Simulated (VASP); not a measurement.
# SmS (Fm-3m) in VASP: settings compared, part 3 of 3

VASP 6.6.1.

**5. Relaxation of cell and atoms, LDA+U, collinear spin, ferromagnetic start**

INCAR

```
SYSTEM = SmS
PREC = Accurate
ENCUT = 600
EDIFF = 1E-6
ISMEAR = 0
SIGMA = 0.01
LREAL = .FALSE.
LASPH = .TRUE.
NELM = 150
ALGO = Normal
ISIF = 3
LWAVE = .FALSE.
LCHARG = .FALSE.
ISPIN = 2
MAGMOM = 6.42 0
LORBIT = 11
LMAXMIX = 6
LDAU = .TRUE.
LDAUTYPE = 2
LDAUL = 3 -1
LDAUU = 6 0
LDAUJ = 0 0
LDAUPRINT = 1
GGA = CA
IBRION = 2
NSW = 80
EDIFFG = -0.001
```

KPOINTS

```
regular mesh
0
G
  10 10 10
  0 0 0
```

POSCAR

```
SmS
1.0
    0.0000000000      2.9835000000      2.9835000000
    2.9835000000      0.0000000000      2.9835000000
    2.9835000000      2.9835000000      0.0000000000
Sm S
1 1
Direct
    0.5000000000      0.5000000000      0.5000000000
    0.0000000000      0.0000000000      0.0000000000
```

Potentials or basis: VASP PAW PBE potentials, release 64 (Sm, S).

The run is started by

```console
$ cat potpaw_PBE.64/Sm/POTCAR potpaw_PBE.64/S/POTCAR > POTCAR
$ mpirun -np 1 vasp_std > vasp.out
```

OUTCAR:

```text
SYSTEM = SmS
   PREC = Accurate
   ENCUT = 600
   EDIFF = 1E-6
   ISMEAR = 0
   LREAL = .FALSE.
   LASPH = .TRUE.
   NELM = 150
   ISIF = 3
   ISPIN = 2
   LORBIT = 11
   GGA = CA
   IBRION = 2
   NSW = 80
   EDIFFG = -0.001

 ion  position               nearest neighbor table
   1  0.500  0.500  0.500-   2 2.98   2 2.98   2 2.98   2 2.98   2 2.98   2 2.98
   2  0.000  0.000  0.000-   1 2.98   1 2.98   1 2.98   1 2.98   1 2.98   1 2.98

  LATTYP: Found a face centered cubic cell.
 ALAT       =     5.9670000000

  Lattice vectors:

 A1 = (   0.0000000000,   2.9835000000,   2.9835000000)
 A2 = (   2.9835000000,   0.0000000000,   2.9835000000)
 A3 = (   2.9835000000,   2.9835000000,   0.0000000000)
[... 1433 lines left out ...]
  o =  0.5446  v =  0.0000  0.0000  0.0000  0.0000  0.0000  0.0000  0.0000  0.0000  0.0000 -0.0000  0.0412 -0.6119  0.0000  0.7899      0.0000  0.0000  0.0000  0.0000  0.0000  0.0000  0.0000  0.0000  0.0000  0.0000  0.0000  0.0000  0.0000  0.0000
  o =  0.9770  v =  0.0000  0.0000  0.0000  0.0000  0.0000  0.0000  0.0000  0.0000  0.0000 -0.0000  0.0000 -0.1171  0.9890 -0.0907      0.0000  0.0000  0.0000  0.0000  0.0000  0.0000  0.0000  0.0000  0.0000  0.0000  0.0000  0.0000  0.0000  0.0000
  o =  0.9770  v =  0.0000  0.0000  0.0000  0.0000  0.0000  0.0000  0.0000  0.0000 -0.0000  0.0000  0.0000  0.7818  0.1481  0.6056      0.0000  0.0000  0.0000  0.0000  0.0000  0.0000  0.0000  0.0000  0.0000  0.0000  0.0000  0.0000  0.0000  0.0000
  o =  0.9770  v =  0.0000  0.0000  0.0000  0.0000  0.0000  0.0000  0.0000  0.6124  0.0000 -0.7906  0.0000  0.0000 -0.0000 -0.0000      0.0000  0.0000  0.0000  0.0000  0.0000  0.0000  0.0000  0.0000  0.0000  0.0000  0.0000  0.0000  0.0000  0.0000
  o =  0.9777  v =  0.0000  0.0000  0.0000  0.0000  0.0000  0.0000  0.0000  0.0000 -1.0000 -0.0000  0.0000 -0.0000  0.0000 -0.0000      0.0000  0.0000  0.0000  0.0000  0.0000  0.0000  0.0000  0.0000  0.0000  0.0000  0.0000  0.0000  0.0000  0.0000

--------------------------------------- Ionic step       24  -------------------------------------------

 number of electron      21.9999999 magnetization      -5.8053259

 Free energy of the ion-electron system (eV)
  ---------------------------------------------------
  ext. energy  EPLUGINS =         0.00000000
  ---------------------------------------------------
  free energy    TOTEN  =       -15.98874611 eV

  energy without entropy =      -15.98785441  energy(sigma->0) =      -15.98830026

 E-fermi :   4.9073     XC(G=0): -10.6708

 val. band max:        4.9069100273   @ k =  -0.3000   0.2000   0.0000
 cond. band min:       4.9126176048   @ k =  -0.3000   0.4000   0.2000
 fundamental gap:      0.0057075776
 Fermi energy:         4.9072883973

 spin component 1

 k-point     1 :       0.0000    0.0000    0.0000
  band No.  band energies     occupation
      1     -32.1650      1.00000
      2     -12.4041      1.00000
      3     -12.4041      1.00000
      4     -12.4041      1.00000
      5      -8.7098      1.00000
      6       2.4764      1.00000
[... 1032 lines left out ...]
  FREE ENERGIE OF THE ION-ELECTRON SYSTEM (eV)
  ---------------------------------------------------
  free  energy   TOTEN  =       -15.9887461124 eV

  energy  without entropy=      -15.9878544092  energy(sigma->0) =      -15.98830026

 reached required accuracy - stopping structural energy minimisation

 total charge

# of ion       s       p       d       f       tot
--------------------------------------------------
    1        2.017   5.640   0.432   5.551  13.640
    2        1.311   2.434   0.000   0.000   3.745
--------------------------------------------------
tot          3.328   8.074   0.432   5.551  17.386

 magnetization (x)

# of ion       s       p       d       f       tot
--------------------------------------------------
    1        0.011   0.069  -0.081  -5.517  -5.518
    2        0.007   0.060   0.000   0.000   0.067
--------------------------------------------------
tot          0.018   0.129  -0.081  -5.517  -5.451
```

OSZICAR:

```text
N       E                     dE             d eps       ncg     rms          rms(c)
DAV:   1     0.153797993579E+03    0.15380E+03   -0.88850E+03  4216   0.507E+03
DAV:   2     0.165150455344E+02   -0.13728E+03   -0.12411E+03  4340   0.351E+02
[... 270 lines left out ...]
DAV:   2    -0.159901320539E+02   -0.81587E-03   -0.29345E-02  4448   0.458E+00    0.936E-01
DAV:   3    -0.159894079135E+02    0.72414E-03   -0.54500E-03  4680   0.218E+00    0.299E-01
DAV:   4    -0.159888142170E+02    0.59370E-03   -0.19966E-03  4778   0.976E-01    0.132E-01
DAV:   5    -0.159887626392E+02    0.51578E-04   -0.32483E-04  6372   0.410E-01    0.556E-02
DAV:   6    -0.159887501330E+02    0.12506E-04   -0.38695E-05  6260   0.117E-01    0.318E-02
DAV:   7    -0.159887467819E+02    0.33511E-05   -0.10473E-05  4728   0.741E-02    0.161E-02
DAV:   8    -0.159887461124E+02    0.66951E-06   -0.31264E-06  3876   0.413E-02
  24 F= -.15988746E+02 E0= -.15988300E+02  d E =-.105553E-04  mag=    -5.8043
```

CONTCAR:

```text
SmS
   1.00000000000000
    -0.0000000000000000    2.8478871911170076    2.8478871911170076
     2.8478871911170076    0.0000000000000000    2.8478871911170076
     2.8478871911170076    2.8478871911170076   -0.0000000000000000
  Sm              S
     1     1
Direct
     0.5000000000000000    0.5000000000000000    0.5000000000000000
     0.0000000000000000    0.0000000000000000    0.0000000000000000

  0.00000000E+00  0.00000000E+00  0.00000000E+00
  0.00000000E+00  0.00000000E+00  0.00000000E+00
```

Wall time 26 min (1 thread of AMD EPYC 9R45 (Zen 5), shared host); peak memory 0.25 GiB.

What came out:

* Free energy: -15.9887 eV
* Relaxed volume: 23.10 Å³/atom
* Relaxed cell: a = 4.028 Å, b = 4.028 Å, c = 4.028 Å, α = 60.00°, β = 60.00°, γ = 60.00°
* Space group after relaxing (to 0.05 Å): Fm-3m (No. 225)
* Energy gained by relaxing: 80.7 meV/atom
* Ionic steps: 24
* Pressure after relaxing: 0.0 GPa
* Net moment: -5.81 μB per cell
* Site moments: Sm -5.52; S +0.07 μB
* Valence electrons inside the program's atomic spheres: Sm 13.64; S 3.75

Step by step:
```
step  energy change (eV)  largest force (eV/Å)  pressure (GPa)  volume (Å³)
   1              0.0000                0.0000           -6.66        53.11
   2             -0.1547                0.0000            1.99        45.07
   3             -0.1615                0.0000           -0.07        46.30
   4             -0.1615                0.0000            0.10        46.17
   5             -0.1615                0.0000            0.60        46.26
   6             -0.1611                0.0000           -0.42        46.54
   7             -0.1613                0.0000           -0.14        46.42
   8             -0.1614                0.0000           -0.19        46.38
   9             -0.1615                0.0000           -0.10        46.32
  10             -0.1615                0.0000           -0.22        46.29
  11             -0.1615                0.0000           -0.12        46.28
  12             -0.1615                0.0000           -0.07        46.27
  13             -0.1615                0.0000           -0.17        46.26
  14             -0.1615                0.0000            0.19        46.21
  15             -0.1615                0.0000            0.02        46.24
  16             -0.1615                0.0000           -0.06        46.24
  17             -0.1615                0.0000           -0.10        46.24
  18             -0.1615                0.0000           -0.07        46.22
  19             -0.1615                0.0000           -0.08        46.17
  20             -0.1614                0.0000            0.27        46.08
  21             -0.1615                0.0000            0.30        46.15
  22             -0.1615                0.0000            0.12        46.17
  23             -0.1615                0.0000            0.07        46.17
  24             -0.1615                0.0000            0.00        46.20
```

Final structure:
```
Sm S
1.0
     0.00000    2.84789    2.84789
     2.84789    0.00000    2.84789
     2.84789    2.84789    0.00000
Sm S
1 1
Direct
  0.50000 0.50000 0.50000
  0.00000 0.00000 0.00000
```

Eigenvalues of the final occupation matrices:
| site | spin | trace | eigenvalues |
| --- | --- | --- | --- |
| site 1 f | 1 | 0.02 | 0.00 0.00 0.00 0.00 0.00 0.00 0.00 |
| site 1 f | 2 | 5.54 | 0.54 0.54 0.54 0.98 0.98 0.98 0.98 |

Caveat: the magnetic or orbital state may not be the lowest; the PAW data sets were made with another functional, which shifts forces and pressure a little; spin-orbit coupling is left out, which moves the levels of the heavy elements; the volume moved by -13 % from the deposited cell, more than functionals usually miss.

**6. Overview**

| task | level | cell | k mesh | cutoff (eV) | smearing | gap on the mesh (eV) | pressure (GPa) | moment (μB) |
| --- | --- | --- | --- | --- | --- | --- | --- | --- |
| single point | LDA+U | a = 4.219 Å, angles 60.0°, 2 atoms | 6 × 6 × 6 | 520 | gaussian 0.05 eV | none | -6.8 | 5.92 |
| single point | PBEsol+U | a = 4.198 Å, angles 60.0°, 2 atoms | 8 × 8 × 8 | 520 | gaussian 0.01 eV | none | -4.4 | 5.96 |
| single point | LDA+U | a = 4.111 Å, angles 60.0°, 2 atoms | 10 × 10 × 10 | 520 | gaussian 0.01 eV | none | -3.6 | 5.85 |
| relaxation of cell and atoms | LDA+U | relaxed from a = 4.219 Å, angles 60.0°, 2 atoms | 10 × 10 × 10 | 600 | gaussian 0.01 eV | none | 0.0 | 5.81 |

Alike in all rows: potentials or basis VASP PAW PBE potentials, release 64 (Sm, S); spin collinear, ferromagnetic start; Sm f U = 6.0 eV.

Caveats: the magnetic or orbital state may not be the lowest; the PAW data sets were made with another functional, which shifts forces and pressure a little; spin-orbit coupling is left out, which moves the levels of the heavy elements; the volume moved by -13 % from the deposited cell, more than functionals usually miss (some runs).

Total energies depend on the potentials used, so only differences within one code and one set of settings carry meaning.
